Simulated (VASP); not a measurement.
# YbB6 (Pm-3m) in VASP: single point with LDA

Aim: the single point of YbB6 with LDA.

All numbers are computed with VASP 6.6.1; they aren't measurements. Logs are shortened: lines on timing, memory, paths and dates and some standing lists are left out, and cuts for length are marked.

### Step 1. The cell of the first run

The structure is cubic, space group Pm-3m (No. 221). The conventional cell has a = 4.179 Å, b = 4.179 Å, c = 4.179 Å, α = 90.00°, β = 90.00°, γ = 90.00°. Within 4.0 Å of Yb (site symmetry m-3m) lie 24 B at 3.07 Å. Within 2.2 Å of B (site symmetry 4mm) lie 5 B at 1.69 to 1.76 Å.

### Step 2. Single point, LDA, non-collinear spin, zero start, spin-orbit coupling

The input, INCAR:

```
SYSTEM = YbB6
PREC = Accurate
ENCUT = 520
EDIFF = 1E-6
ISMEAR = -1
SIGMA = 0.025
LREAL = .FALSE.
LASPH = .TRUE.
NELM = 150
ALGO = Normal
ISIF = 2
LWAVE = .FALSE.
LCHARG = .FALSE.
LNONCOLLINEAR = .TRUE.
MAGMOM = 0 0 0 0 0 0 0 0 0 0 0 0 0 0 0 0 0 0 0 0 0
LORBIT = 11
LSORBIT = .TRUE.
GGA_COMPAT = .FALSE.
LORBMOM = .TRUE.
LMAXMIX = 6
GGA = CA
NBANDS = 59
```

The input, KPOINTS:

```
Automatic mesh
0
G
  8 8 8
  0 0 0
```

The input, POSCAR:

```
YbB6
1.0
    4.1790000000      0.0000000000      0.0000000000
    0.0000000000      4.1790000000      0.0000000000
    0.0000000000      0.0000000000      4.1790000000
Yb B
1 6
Direct
    0.0000000000      0.0000000000      0.0000000000
    0.2019667986      0.5000000000      0.5000000000
    0.5000000000      0.2019667986      0.5000000000
    0.7980332014      0.5000000000      0.5000000000
    0.5000000000      0.7980332014      0.5000000000
    0.5000000000      0.5000000000      0.2019667986
    0.5000000000      0.5000000000      0.7980332014
```

Potentials or basis: VASP PAW PBE potentials, release 64 (Yb, B).

Command:

```bash
$ cat potpaw_PBE.64/Yb/POTCAR potpaw_PBE.64/B/POTCAR > POTCAR
$ mpirun -np 1 vasp_ncl > vasp.out
```

OUTCAR:

```text
SYSTEM = YbB6
   PREC = Accurate
   ENCUT = 520
   EDIFF = 1E-6
   ISMEAR = -1
   LREAL = .FALSE.
   LASPH = .TRUE.
   NELM = 150
   ISIF = 2
   LNONCOLLINEAR = .TRUE.
   LORBIT = 11
   LSORBIT = .TRUE.
   GGA = CA

 ion  position               nearest neighbor table
   1  0.000  0.000  0.000-
   2  0.202  0.500  0.500-   4 1.69   3 1.76   5 1.76   6 1.76   7 1.76
   3  0.500  0.202  0.500-   5 1.69   4 1.76   2 1.76   6 1.76   7 1.76
   4  0.798  0.500  0.500-   2 1.69   3 1.76   5 1.76   6 1.76   7 1.76
   5  0.500  0.798  0.500-   3 1.69   2 1.76   4 1.76   6 1.76   7 1.76
   6  0.500  0.500  0.202-   7 1.69   3 1.76   4 1.76   5 1.76   2 1.76
   7  0.500  0.500  0.798-   6 1.69   3 1.76   4 1.76   5 1.76   2 1.76

  LATTYP: Found a simple cubic cell.
 ALAT       =     4.1790000000

  Lattice vectors:

 A1 = (   4.1790000000,   0.0000000000,   0.0000000000)
 A2 = (   0.0000000000,   4.1790000000,   0.0000000000)
 A3 = (   0.0000000000,   0.0000000000,   4.1790000000)

Analysis of symmetry for initial positions (statically):
=====================================================================
 Subroutine PRICEL returns:
 Original cell was already a primitive cell.

 Routine SETGRP: Setting up the symmetry group for a
 simple cubic supercell.

 Subroutine GETGRP returns: Found 48 space group operations
 (whereof 48 operations were pure point group operations)
 out of a pool of 48 trial point group operations.

The static configuration has the point symmetry O_h .

Analysis of symmetry for dynamics (positions and initial velocities):
=====================================================================
 Subroutine PRICEL returns:
 Original cell was already a primitive cell.

 Routine SETGRP: Setting up the symmetry group for a
 simple cubic supercell.

 Subroutine GETGRP returns: Found 48 space group operations
 (whereof 48 operations were pure point group operations)
 out of a pool of 48 trial point group operations.

The dynamic configuration has the point symmetry O_h .

Analysis of structural, dynamic, and magnetic symmetry:
=====================================================================
 Subroutine PRICEL returns:
 Original cell was already a primitive cell.

 Routine SETGRP: Setting up the symmetry group for a
 simple cubic supercell.

 Subroutine GETGRP returns: Found 48 space group operations
 (whereof 48 operations were pure point group operations)
 out of a pool of 48 trial point group operations.

The overall configuration has the point symmetry O_h .

 Subroutine INISYM returns: Found 48 space group operations
 (whereof 48 operations are pure point group operations),
 and found     1 'primitive' translations

----------------------------------------------------------------------------------------

                                     Primitive cell

  volume of cell :      72.9822

  direct lattice vectors                    reciprocal lattice vectors
     4.179000000  0.000000000  0.000000000     0.239291697  0.000000000  0.000000000
     0.000000000  4.179000000  0.000000000     0.000000000  0.239291697  0.000000000
     0.000000000  0.000000000  4.179000000     0.000000000  0.000000000  0.239291697

  length of vectors
     4.179000000  4.179000000  4.179000000     0.239291697  0.239291697  0.239291697

  position of ions in fractional coordinates (direct lattice)
     0.000000000  0.000000000  0.000000000
     0.201966799  0.500000000  0.500000000
     0.500000000  0.201966799  0.500000000
     0.798033201  0.500000000  0.500000000
     0.500000000  0.798033201  0.500000000
     0.500000000  0.500000000  0.201966799
     0.500000000  0.500000000  0.798033201

  ion indices of the primitive-cell ions
   primitive index   ion index
                 1           1
                 2           2
                 3           3
                 4           4
                 5           5
[... 112 lines left out ...]

 number of electron      41.9999981 magnetization       0.0000000     -0.0000000     -0.0000000

 number of electron      41.9999981 magnetization       0.0000000     -0.0000000      0.0000000

 number of electron      41.9999981 magnetization      -0.0000000     -0.0000000     -0.0000000

 Free energy of the ion-electron system (eV)
  ---------------------------------------------------
  ext. energy  EPLUGINS =         0.00000000
  ---------------------------------------------------
  free energy    TOTEN  =       -51.75938903 eV

  energy without entropy =      -51.75092078  energy(sigma->0) =      -51.75515490

 E-fermi :   4.3741     XC(G=0): -11.3227

 val. band max:        4.3504291561   @ k =   0.5000   0.1250   0.0000
 cond. band min:       4.3892255508   @ k =   0.3750   0.0000   0.0000
 fundamental gap:      0.0387963947
 Fermi energy:         4.3741390558

 k-point     1 :       0.0000    0.0000    0.0000
  band No.  band energies     occupation
      1     -47.3597      1.00000
      2     -47.3597      1.00000
      3     -23.7294      1.00000
      4     -23.7294      1.00000
      5     -18.0946      1.00000
      6     -18.0946      1.00000
[... 1357 lines left out ...]
     53       9.6814      0.00000
     54       9.6814      0.00000

 [... further k-points ...]

 [bands above 54 left out]

------------------------ aborting loop because EDIFF is reached ----------------------------------------

  FORCE on cell =-STRESS in cart. coord.  units (eV):
  Direction    XX          YY          ZZ          XY          YZ          ZX
  --------------------------------------------------------------------------------------
  -------------------------------------------------------------------------------------
  Total       -5.5271125     -5.5271125     -5.5271125     -0.0000000      0.0000000      0.0000000
  in kB     -121.3365866   -121.3365866   -121.3365866     -0.0000000      0.0000000      0.0000000
  external PRESSURE =    -121.3365866 kB  Pullay stress =       0.0000000 kB

 VOLUME and BASIS-vectors are now :
 -----------------------------------------------------------------------------
  energy-cutoff  :      520.00
  volume of cell :       72.98
      direct lattice vectors                 reciprocal lattice vectors
     4.179000000  0.000000000  0.000000000     0.239291697  0.000000000  0.000000000
     0.000000000  4.179000000  0.000000000     0.000000000  0.239291697  0.000000000
     0.000000000  0.000000000  4.179000000     0.000000000  0.000000000  0.239291697

 POSITION                                       TOTAL-FORCE (eV/Angst)
 -----------------------------------------------------------------------------------
      0.00000      0.00000      0.00000        -0.000000      0.000000      0.000000
      0.84402      2.08950      2.08950        -0.087698      0.000000     -0.000000
      2.08950      0.84402      2.08950        -0.000000     -0.087698      0.000000
      3.33498      2.08950      2.08950         0.087698      0.000000      0.000000
      2.08950      3.33498      2.08950        -0.000000      0.087698      0.000000
      2.08950      2.08950      0.84402         0.000000      0.000000     -0.087698
      2.08950      2.08950      3.33498        -0.000000      0.000000      0.087698
 -----------------------------------------------------------------------------------
    total drift:                                0.000000      0.000000      0.000000

  FREE ENERGIE OF THE ION-ELECTRON SYSTEM (eV)
  ---------------------------------------------------
  free  energy   TOTEN  =       -51.7593890262 eV

  energy  without entropy=      -51.7509207752  energy(sigma->0) =      -51.75515490

 orbital moment (x)

 # of ion     p       d       f       tot
 ------------------------------------------------
  1         0.000  -0.000   0.000   0.000
  2         0.000   0.000   0.000   0.000
  3        -0.000   0.000   0.000  -0.000
  4         0.000   0.000   0.000   0.000
  5        -0.000   0.000   0.000  -0.000
  6        -0.000   0.000   0.000  -0.000
  7         0.000   0.000   0.000   0.000
 ------------------------------------------------
           -0.000  -0.000   0.000  -0.000

 orbital moment (y)

 # of ion     p       d       f       tot
 ------------------------------------------------
  1         0.000  -0.000  -0.000  -0.000
  2        -0.000   0.000   0.000  -0.000
  3         0.000   0.000   0.000   0.000
  4        -0.000   0.000   0.000  -0.000
  5         0.000   0.000   0.000   0.000
  6         0.000   0.000   0.000   0.000
  7        -0.000   0.000   0.000  -0.000
 ------------------------------------------------
           -0.000  -0.000  -0.000  -0.000

 orbital moment (z)

 # of ion     p       d       f       tot
 ------------------------------------------------
  1         0.000   0.000  -0.000  -0.000
  2         0.000   0.000   0.000   0.000
  3         0.000   0.000   0.000   0.000
  4         0.000   0.000   0.000   0.000
  5        -0.000   0.000   0.000  -0.000
  6         0.000   0.000   0.000   0.000
  7         0.000   0.000   0.000   0.000
 ------------------------------------------------
            0.000   0.000  -0.000  -0.000

 Spin-Orbit-Coupling matrix elements

 Ion:    1  E_soc:     -1.7454899
 l=   1
     0.0000000    -0.2513693    -0.2513693
    -0.2513693     0.0000000    -0.2513693
    -0.2513693    -0.2513693     0.0000000
 l=   2
     0.0000000    -0.0002021     0.0000000    -0.0002021    -0.0006883
    -0.0002021     0.0000000    -0.0005162    -0.0002021    -0.0001721
     0.0000000    -0.0005162     0.0000000    -0.0005162     0.0000000
    -0.0002021    -0.0002021    -0.0005162     0.0000000    -0.0001721
    -0.0006883    -0.0001721     0.0000000    -0.0001721     0.0000000
 l=   3
     0.0000000    -0.0048328     0.0000000     0.0000000     0.0000000    -0.0044755    -0.0226742
    -0.0048328     0.0000000    -0.0080547     0.0000000    -0.0080547    -0.0128876    -0.0048328
     0.0000000    -0.0080547     0.0000000    -0.0156478    -0.0030935    -0.0056445     0.0000000
     0.0000000     0.0000000    -0.0156478     0.0000000    -0.0156478     0.0000000     0.0000000
[... 109 lines left out ...]
 l=   2
     0.0000000     0.0000000     0.0000000     0.0000000     0.0000000
     0.0000000     0.0000000     0.0000000     0.0000000     0.0000000
     0.0000000     0.0000000     0.0000000     0.0000000     0.0000000
     0.0000000     0.0000000     0.0000000     0.0000000     0.0000000
     0.0000000     0.0000000     0.0000000     0.0000000     0.0000000
 l=   3
     0.0000000     0.0000000     0.0000000     0.0000000     0.0000000     0.0000000     0.0000000
     0.0000000     0.0000000     0.0000000     0.0000000     0.0000000     0.0000000     0.0000000
     0.0000000     0.0000000     0.0000000     0.0000000     0.0000000     0.0000000     0.0000000
     0.0000000     0.0000000     0.0000000     0.0000000     0.0000000     0.0000000     0.0000000
     0.0000000     0.0000000     0.0000000     0.0000000     0.0000000     0.0000000     0.0000000
     0.0000000     0.0000000     0.0000000     0.0000000     0.0000000     0.0000000     0.0000000
     0.0000000     0.0000000     0.0000000     0.0000000     0.0000000     0.0000000     0.0000000

 total charge

# of ion       s       p       d       f       tot
--------------------------------------------------
    1        2.068   6.054   0.299  13.608  22.029
    2        0.677   1.343   0.000   0.000   2.020
    3        0.677   1.343   0.000   0.000   2.020
    4        0.677   1.343   0.000   0.000   2.020
    5        0.677   1.343   0.000   0.000   2.020
    6        0.677   1.343   0.000   0.000   2.020
    7        0.677   1.343   0.000   0.000   2.020
--------------------------------------------------
tot          6.131  14.114   0.299  13.608  34.152

 magnetization (x)

# of ion       s       p       d       f       tot
--------------------------------------------------
    1        0.000  -0.000   0.000  -0.000   0.000
    2       -0.000   0.000   0.000   0.000   0.000
    3       -0.000  -0.000   0.000   0.000  -0.000
    4        0.000  -0.000   0.000   0.000  -0.000
    5       -0.000   0.000   0.000   0.000   0.000
    6        0.000  -0.000   0.000   0.000  -0.000
    7        0.000  -0.000   0.000   0.000  -0.000
--------------------------------------------------
tot          0.000  -0.000   0.000  -0.000  -0.000

 magnetization (y)

# of ion       s       p       d       f       tot
--------------------------------------------------
    1        0.000   0.000  -0.000  -0.000  -0.000
    2       -0.000  -0.000   0.000   0.000  -0.000
    3       -0.000   0.000   0.000   0.000  -0.000
    4       -0.000  -0.000   0.000   0.000  -0.000
    5        0.000  -0.000   0.000   0.000  -0.000
    6       -0.000   0.000   0.000   0.000   0.000
    7       -0.000   0.000   0.000   0.000   0.000
--------------------------------------------------
tot         -0.000   0.000  -0.000  -0.000   0.000

 magnetization (z)

# of ion       s       p       d       f       tot
--------------------------------------------------
    1       -0.000   0.000  -0.000  -0.000  -0.000
    2       -0.000   0.000   0.000   0.000  -0.000
    3       -0.000  -0.000   0.000   0.000  -0.000
    4       -0.000  -0.000   0.000   0.000  -0.000
    5       -0.000  -0.000   0.000   0.000  -0.000
    6        0.000   0.000   0.000   0.000   0.000
    7        0.000   0.000   0.000   0.000   0.000
--------------------------------------------------
tot         -0.000  -0.000  -0.000  -0.000  -0.000
```

It took 18 min on 1 thread of Intel Xeon Platinum 8259CL at 2.50GHz (Skylake/Cascade Lake), shared host; peak memory 0.43 GiB.

Results:

```yaml
Free_energy: -51.7594 eV
Pressure: -12.1 GPa
Largest_force: 0.088 eV/Å
Net_moment: 0.00 μB per cell
Valence_electrons_inside_the_program's_atomic_spheres: Yb 22.03; B 2.02
```

Forces on the atoms (eV/Å):
```
Yb   0.000  0.000  0.000
B   -0.088  0.000  0.000
B    0.000 -0.088  0.000
B    0.088  0.000  0.000
B    0.000  0.088  0.000
B    0.000  0.000 -0.088
B    0.000  0.000  0.088
```

Moments on the atoms (μB; x, y, z):
```
Yb  0.00 0.00 0.00
B   0.00 0.00 0.00
B   0.00 0.00 0.00
B   0.00 0.00 0.00
B   0.00 0.00 0.00
B   0.00 0.00 0.00
B   0.00 0.00 0.00
```

Caveat: the cell stands under tension; the PAW data sets were made with another functional, which shifts forces and pressure a little. The state reached can hang on the start; a lower one may exist.
